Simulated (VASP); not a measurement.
# TaS2: how cutoff and mesh change the relaxed cell

How far does the relaxed cell of TaS2 depend on cutoff and k mesh? The starting structure is a cell with measured lattice constants from the literature and the atomic positions of a computed structure of the Materials Project. The first relaxation on each setting starts from this cell expanded by 3 % in volume.

Calculated with VASP 6.6.1; Kohn-Sham DFT with plane waves and PAW; PBEsol.

## (1) Starting point

Symmetry: P-3m1, No. 164, trigonal system. Conventional cell: a = 3.366 Å, b = 3.366 Å, c = 5.897 Å, α = 90.00°, β = 90.00°, γ = 120.00°. Ta has 6 S at 2.42 Å nearest. Nearest to S lie 3 Ta at 2.42 Å. Farther neighbours and most contacts between anions are not listed.

Coordinates:

```xyz
3
Lattice="3.3660 0.0000 0.0000 -1.6830 2.9150 0.0000 0.0000 0.0000 5.8975" Properties=species:S:1:pos:R:3 pbc="T T T"
Ta    0.0000    0.0000    0.0000
S     0.0000    1.9434    1.4491
S     1.6830    0.9717    4.4484
```

## (2) Reference relaxation

This run starts from the cell of an earlier relaxation, which isn't shown; the restart sets up the plane waves anew.

Input file INCAR:

```
SYSTEM = TaS2
PREC = Accurate
ENCUT = 450
EDIFF = 1E-06
NELM = 100
ISMEAR = 1
SIGMA = 0.15
LREAL = .FALSE.
ALGO = Normal
GGA = PS
NBANDS = 17
LASPH = .TRUE.
LORBIT = 11
LWAVE = .FALSE.
LCHARG = .FALSE.
KPAR = 4
IBRION = 2
NSW = 50
ISIF = 3
EDIFFG = -0.006
```

Input file POSCAR:

```
TaS2
1.0
    3.3178647060      0.0000000000      0.0000000000
   -1.6589323531      2.8733551218      0.0000000000
    0.0000000000      0.0000000000      5.9346004438
Ta S
1 2
Direct
    0.0000000000      0.0000000000      0.0000000000
    0.3333333333      0.6666666667      0.2598565972
    0.6666666667      0.3333333333      0.7401434028
```

Input file KPOINTS:

```
Automatic mesh
0
Gamma
12 12 6
0 0 0
```

Potentials, in the order of the species: Ta_pv and S (PBE family, release 64).

Command:

```bash
mpirun -np 4 vasp_std
```

Log:

```text
[banner, memory and clock lines left out]
running    4 mpi-ranks, on    1 nodes
 distrk:  each k-point on    1 cores,    4 groups
 distr:  one band on    1 cores,    1 groups

 POSCAR found type information on POSCAR TaS
 POSCAR found :  2 types and       3 ions
|                                                                             |
|               ----> ADVICE to this user running VASP <----                  |
|                                                                             |
|     You enforced a specific xc type in the INCAR file but a different       |
|     [... a line on the potential file left out ...]
|     I HOPE YOU KNOW WHAT YOU ARE DOING!                                     |
|                                                                             |

 LDA part: xc-table for (Slater+PW92), standard interpolation
 POSCAR, INCAR and KPOINTS ok, starting setup
 FFT: planning ... GRIDC
 FFT: planning ... GRID_SOFT
 FFT: planning ... GRID
 WAVECAR not read
 entering main loop
       N       E                     dE             d eps       ncg     rms          rms(c)
DAV:   1     0.136536321565E+03    0.13654E+03   -0.10733E+04  3424   0.109E+03
DAV:   2    -0.203471468440E+02   -0.15688E+03   -0.15412E+03  4433   0.282E+02
DAV:   3    -0.259571274358E+02   -0.56100E+01   -0.55803E+01  4441   0.524E+01
DAV:   4    -0.260159062265E+02   -0.58779E-01   -0.58741E-01  4668   0.588E+00
DAV:   5    -0.260169094716E+02   -0.10032E-02   -0.10031E-02  4630   0.726E-01    0.200E+01
DAV:   6    -0.247216968535E+02    0.12952E+01   -0.56529E+00  4046   0.148E+01    0.104E+01
DAV:   7    -0.245974537414E+02    0.12424E+00   -0.80439E-01  3843   0.509E+00    0.425E+00
DAV:   8    -0.245794678969E+02    0.17986E-01   -0.15584E-01  4538   0.253E+00    0.978E-01
DAV:   9    -0.245768193607E+02    0.26485E-02   -0.70682E-03  4258   0.622E-01    0.446E-01
DAV:  10    -0.245764806925E+02    0.33867E-03   -0.34103E-03  3999   0.371E-01    0.848E-02
DAV:  11    -0.245764923872E+02   -0.11695E-04   -0.29062E-04  3913   0.105E-01    0.356E-02
DAV:  12    -0.245765041358E+02   -0.11749E-04   -0.36202E-05  4360   0.453E-02    0.132E-02
DAV:  13    -0.245765032067E+02    0.92909E-06   -0.12745E-05  4162   0.238E-02    0.377E-03
DAV:  14    -0.245765032857E+02   -0.78951E-07   -0.88667E-07  2192   0.690E-03
   1 F= -.24576503E+02 E0= -.24576458E+02  d E =-.245765E+02
 curvature:   0.00 expect dE= 0.000E+00 dE for cont linesearch  0.000E+00
 trial: gam= 0.00000 g(F)=  0.129E-07 g(S)=  0.719E-06 ort = 0.000E+00 (trialstep = 0.100E+01)
 search vector abs. value=  0.732E-06
 reached required accuracy - stopping structural energy minimisation
```

The job ended after 7.4 s (4 MPI ranks of Intel Xeon 6975P-C (Granite Rapids), shared host; peak memory 0.82 GiB; 27 s of CPU time).

Lines that name or quote the potential files are left out of all logs, and their timing lines are given in words.

From OUTCAR (step 2):

```text
ion  position               nearest neighbor table
   1  0.000  0.000  0.000-   2 2.46   3 2.46   3 2.46   2 2.46   3 2.46   2 2.46
   2  0.333  0.667  0.260-   1 2.46   1 2.46   1 2.46
   3  0.667  0.333  0.740-   1 2.46   1 2.46   1 2.46

  LATTYP: Found a hexagonal cell.
 ALAT       =     3.3178647060
 C/A-ratio  =     1.7886806635

 Subroutine GETGRP returns: Found 12 space group operations
 (whereof 12 operations were pure point group operations)

The static configuration has the point symmetry D_3d.

 Found    100 irreducible k-points:

   k-points           NKPTS =    100   k-points in BZ     NKDIM =    100   number of bands    NBANDS=     17

   dimension x,y,z NGX =    24 NGY =   24 NGZ =   42
   dimension x,y,z NGXF=    48 NGYF=   48 NGZF=   84

   ENCUT  =  450.0 eV  33.07 Ry    5.75 a.u.   5.74  5.74 10.26*2*pi/ulx,y,z

   NELECT =      23.0000    total number of electrons

 k-points in reciprocal lattice and weights: Automatic mesh
   0.00000000  0.00000000  0.00000000       0.001
   0.08333333 -0.00000000  0.00000000       0.007
   0.16666667 -0.00000000  0.00000000       0.007
   0.25000000 -0.00000000  0.00000000       0.007
   0.33333333 -0.00000000  0.00000000       0.007
   0.41666667 -0.00000000  0.00000000       0.007
   0.50000000 -0.00000000  0.00000000       0.003
   0.08333333  0.08333333  0.00000000       0.007
   0.16666667  0.08333333  0.00000000       0.014
[...]
0.33333333  0.25000000  0.50000000       0.014
   0.33333333  0.33333333  0.50000000       0.002

 average (electrostatic) potential at core
       1 -37.6822       2 -86.2744       3 -86.2744

 E-fermi :   5.5826

 k-point     1 :       0.0000    0.0000    0.0000
  band No.  band energies     occupation
    ...
      8       1.8311      2.00000
      9       4.3108      2.00000
     10       5.0824      2.00003
     11       5.0824      2.00003
     12       5.5166      1.67058
     13       5.7990     -0.06025
     14       5.7990     -0.06025
     15       9.4607      0.00000
     16       9.4607      0.00000
     17      10.9879      0.00000

 k-point     2 :       0.0833   -0.0000    0.0000
  band No.  band energies     occupation
    ...
      8       1.8867      2.00000
      9       4.1855      2.00000
     10       4.4002      2.00000
     11       4.6172      2.00000
     12       5.5339      1.51855
     13       6.1312     -0.00000
     14       6.2653     -0.00000
     15       9.2609      0.00000
     16       9.4692      0.00000
     17      11.4454      0.00000

 k-point     3 :       0.1667   -0.0000    0.0000
  band No.  band energies     occupation
    ...
      8       2.0099      2.00000
      9       2.7978      2.00000
     10       4.0379      2.00000
     11       4.2962      2.00000
     12       5.3452      2.04773
     13       6.5200     -0.00000
     14       6.8416     -0.00000
     15       9.3280      0.00000
     16       9.5910      0.00000
     17      12.4335      0.00000

  Total       -0.0011760     -0.0011760      0.0064755      0.0000000      0.0000000     -0.0000000
  in kB       -0.0333039     -0.0333039      0.1833770      0.0000000      0.0000000     -0.0000000
  external PRESSURE =       0.0389230 kB  Pullay stress =       0.0000000 kB

  energy-cutoff  :      450.00
  volume of cell :       56.58
      direct lattice vectors                 reciprocal lattice vectors
     3.317864706  0.000000000  0.000000000     0.301398667  0.174012602  0.000000000
    -1.658932353  2.873355122  0.000000000     0.000000000  0.348025203  0.000000000
     0.000000000  0.000000000  5.934600444     0.000000000  0.000000000  0.168503341

 POSITION                                       TOTAL-FORCE (eV/Angst)
 -----------------------------------------------------------------------------------
      0.00000      0.00000      0.00000         0.000000      0.000000      0.000000
     -0.00000      1.91557      1.54215        -0.000000      0.000000      0.000366
      1.65893      0.95779      4.39246        -0.000000     -0.000000     -0.000366
 -----------------------------------------------------------------------------------
    total drift:                                0.000000     -0.000000      0.000000

  FREE ENERGIE OF THE ION-ELECTRON SYSTEM (eV)
  ---------------------------------------------------
  free  energy   TOTEN  =       -24.5765032857 eV

  energy  without entropy=      -24.5763663102  energy(sigma->0) =      -24.57645763

 reached required accuracy - stopping structural energy minimisation

 total charge
# of ion       s       p       d       tot
------------------------------------------
    1        0.308   6.224   2.311   8.843
    2        1.350   2.357   0.000   3.707
    3        1.350   2.357   0.000   3.707
--------------------------------------------------
tot          3.008  10.937   2.311  16.257

[... 3 further parts left out ...]
```

CONTCAR:

```
TaS2
   1.00000000000000
     3.3178647059999999    0.0000000000000000    0.0000000000000000
    -1.6589323531000000    2.8733551218000000    0.0000000000000000
     0.0000000000000000    0.0000000000000000    5.9346004438000000
  Ta              S
     1     2
Direct
     0.0000000000000000    0.0000000000000000    0.0000000000000000
     0.3333333332999970    0.6666666667000030    0.2598565971999989
     0.6666666667000030    0.3333333332999970    0.7401434028000011
```

This run has no spin polarisation. Its electron count is odd, so without a moment it is a metal by construction. The PAW data sets were made with PBE, which is usual practice but a small mismatch for other functionals. The run keeps the 12 symmetry operations of its start, so it cannot find a distortion of lower symmetry.

The reference relaxation ends at 18.859 Å³ an atom.

## (3) Relaxation with a cutoff of 260 eV

Against step 2 the input has ENCUT = 260. This run starts from the cell of an earlier relaxation, which isn't shown; the restart sets up the plane waves anew.

Changes to INCAR since step 2:

```diff
@@ -2,3 +2,3 @@
 PREC = Accurate
-ENCUT = 450
+ENCUT = 260
 EDIFF = 1E-06
```

Input file POSCAR:

```
TaS2
1.0
    3.3063888476      0.0000000000      0.0000000000
   -1.6531944239      2.8634167369      0.0000000000
    0.0000000000      0.0000000000      5.8026285393
Ta S
1 2
Direct
    0.0000000000      0.0000000000      0.0000000000
    0.3333333333      0.6666666667      0.2663830266
    0.6666666667      0.3333333333      0.7336169734
```

KPOINTS is that of step 2.

Command:

```bash
mpirun -np 4 vasp_std
```

Log:

```text
[banner, memory and clock lines left out]
running    4 mpi-ranks, on    1 nodes
[...]
[... a notice as in an earlier step ...]

 LDA part: xc-table for (Slater+PW92), standard interpolation
 POSCAR, INCAR and KPOINTS ok, starting setup
[...]
entering main loop
       N       E                     dE             d eps       ncg     rms          rms(c)
DAV:   1     0.905761905594E+02    0.90576E+02   -0.81511E+03  3568   0.720E+02
DAV:   2    -0.224192622684E+02   -0.11300E+03   -0.11133E+03  4508   0.220E+02
DAV:   3    -0.259174441844E+02   -0.34982E+01   -0.34834E+01  4436   0.401E+01
DAV:   4    -0.259485089350E+02   -0.31065E-01   -0.31048E-01  4581   0.410E+00
[...]
DAV:  12    -0.245420326365E+02   -0.84341E-05   -0.53482E-05  4187   0.528E-02    0.188E-02
DAV:  13    -0.245420305594E+02    0.20771E-05   -0.19945E-05  4189   0.284E-02    0.321E-03
DAV:  14    -0.245420305926E+02   -0.33138E-07   -0.10810E-06  2093   0.732E-03
   1 F= -.24542031E+02 E0= -.24542000E+02  d E =-.245420E+02
[... from here on, the cycles between the ionic steps are left out ...]
   2 F= -.24541834E+02 E0= -.24541814E+02  d E =0.196270E-03
   3 F= -.24542164E+02 E0= -.24542137E+02  d E =-.133081E-03
   4 F= -.24542225E+02 E0= -.24542211E+02  d E =-.613225E-04
   5 F= -.24542240E+02 E0= -.24542243E+02  d E =-.761383E-04
   6 F= -.24542278E+02 E0= -.24542282E+02  d E =-.377798E-04
   7 F= -.24542287E+02 E0= -.24542293E+02  d E =-.475571E-04
   8 F= -.24542324E+02 E0= -.24542325E+02  d E =-.364544E-04
   9 F= -.24542330E+02 E0= -.24542329E+02  d E =-.428606E-04
  10 F= -.24542335E+02 E0= -.24542330E+02  d E =-.520443E-05
 trial-energy change:   -0.000005  1 .order   -0.000006   -0.000008   -0.000003
 step:   0.7693(harm=  0.7693)  dis= 0.00001  next Energy=   -24.542337 (dE=-0.683E-05)
 reached required accuracy - stopping structural energy minimisation
```

It took 23 s on 4 MPI ranks; peak memory 0.66 GiB; 80 s of CPU time.

OUTCAR, selected parts (step 3):

```text
  Total        0.0044609      0.0044609     -0.0085350     -0.0000000     -0.0000000     -0.0000000
  in kB        0.1309024      0.1309024     -0.2504523     -0.0000000     -0.0000000     -0.0000000
  external PRESSURE =       0.0037842 kB  Pullay stress =       0.0000000 kB

 POSITION                                       TOTAL-FORCE (eV/Angst)
 -----------------------------------------------------------------------------------
      0.00000      0.00000      0.00000         0.000000      0.000000      0.000000
     -0.00000      1.90629      1.54707        -0.000000      0.000000     -0.001871
      1.65090      0.95315      4.23600         0.000000     -0.000000      0.001871
 -----------------------------------------------------------------------------------
    total drift:                                0.000000     -0.000000     -0.000000

  FREE ENERGIE OF THE ION-ELECTRON SYSTEM (eV)
  ---------------------------------------------------
  free  energy   TOTEN  =       -24.5423354336 eV

  energy  without entropy=      -24.5423194356  energy(sigma->0) =      -24.54233010

[... 2 parts as in an earlier step ...]

[... 2 further parts left out ...]
[key lines of the parts left out:]
E-fermi :   5.9653
```

Logs of long relaxations may skip ionic steps without a mark.

With a cutoff of 260 eV the cell ends at 18.200 Å³ an atom, -3.50 % from the reference, a by -0.5 % and c by -2.6 %.

## (4) Relaxation with a 7×7×4 mesh

Against step 2 the input has a 7×7×4 mesh. This run starts from the cell of an earlier relaxation, which isn't shown; the restart sets up the plane waves anew.

Changes to INCAR since step 3:

```diff
@@ -2,3 +2,3 @@
 PREC = Accurate
-ENCUT = 260
+ENCUT = 450
 EDIFF = 1E-06
```

Input file POSCAR:

```
TaS2
1.0
    3.3133259226      0.0000000000      0.0000000000
   -1.6566629614      2.8694244200      0.0000000000
    0.0000000000      0.0000000000      5.8626481482
Ta S
1 2
Direct
    0.0000000000      0.0000000000      0.0000000000
    0.3333333333      0.6666666667      0.2637863760
    0.6666666667      0.3333333333      0.7362136240
```

Input file KPOINTS:

```
Automatic mesh
0
Gamma
7 7 4
0 0 0
```

Command:

```bash
mpirun -np 4 vasp_std
```

Log:

```text
[... set-up lines as in an earlier step ...]
 entering main loop
       N       E                     dE             d eps       ncg     rms          rms(c)
DAV:   1     0.133665615877E+03    0.13367E+03   -0.10910E+04   952   0.109E+03
DAV:   2    -0.204715354190E+02   -0.15414E+03   -0.15186E+03  1260   0.284E+02
DAV:   3    -0.259335093957E+02   -0.54620E+01   -0.54411E+01  1206   0.524E+01
DAV:   4    -0.259922980042E+02   -0.58789E-01   -0.58746E-01  1306   0.588E+00
[...]
DAV:  12    -0.245552372605E+02   -0.99792E-05   -0.38587E-05  1194   0.465E-02    0.134E-02
DAV:  13    -0.245552358043E+02    0.14562E-05   -0.13431E-05  1152   0.247E-02    0.407E-03
DAV:  14    -0.245552358553E+02   -0.51014E-07   -0.85569E-07   576   0.690E-03
   1 F= -.24555236E+02 E0= -.24555305E+02  d E =-.245552E+02
[...]
reached required accuracy - stopping structural energy minimisation
```

Elapsed: 3.4 s, on 4 MPI ranks; peak memory 0.64 GiB; 12 s of CPU time.

From OUTCAR (step 4):

```text
  Total       -0.0050624     -0.0050624      0.0067818      0.0000000      0.0000000     -0.0000000
  in kB       -0.1455175     -0.1455175      0.1949422      0.0000000      0.0000000     -0.0000000
  external PRESSURE =      -0.0320309 kB  Pullay stress =       0.0000000 kB

 POSITION                                       TOTAL-FORCE (eV/Angst)
 -----------------------------------------------------------------------------------
      0.00000      0.00000      0.00000        -0.000000      0.000000      0.000000
     -0.00000      1.91295      1.54649        -0.000000      0.000000     -0.005423
      1.65666      0.95647      4.31616         0.000000     -0.000000      0.005423
 -----------------------------------------------------------------------------------
    total drift:                                0.000000     -0.000000      0.000000

  FREE ENERGIE OF THE ION-ELECTRON SYSTEM (eV)
  ---------------------------------------------------
  free  energy   TOTEN  =       -24.5552358553 eV

  energy  without entropy=      -24.5554435839  energy(sigma->0) =      -24.55530510

[... 1 part as in an earlier step ...]

[... 3 further parts left out ...]
[key lines of the parts left out:]
E-fermi :   5.7621
```

With a 7×7×4 mesh the cell ends at 18.579 Å³ an atom, -1.48 % from the reference, a by -0.1 % and c by -1.2 %.

(Continued in part 2 of 2.)

[Lines on the potential files, build, host, timing and source positions are cut from VASP's logs without a mark.]

[Logs are printed without paths, hosts, clocks, repeated set-up lines and the standing remarks that a program may print on its own settings, such as how far it seeks lower states.]

[Hosts, paths, dates, database ids (printed as entryN), source tags and the programs' standing remarks are cut or masked in the printed files.]
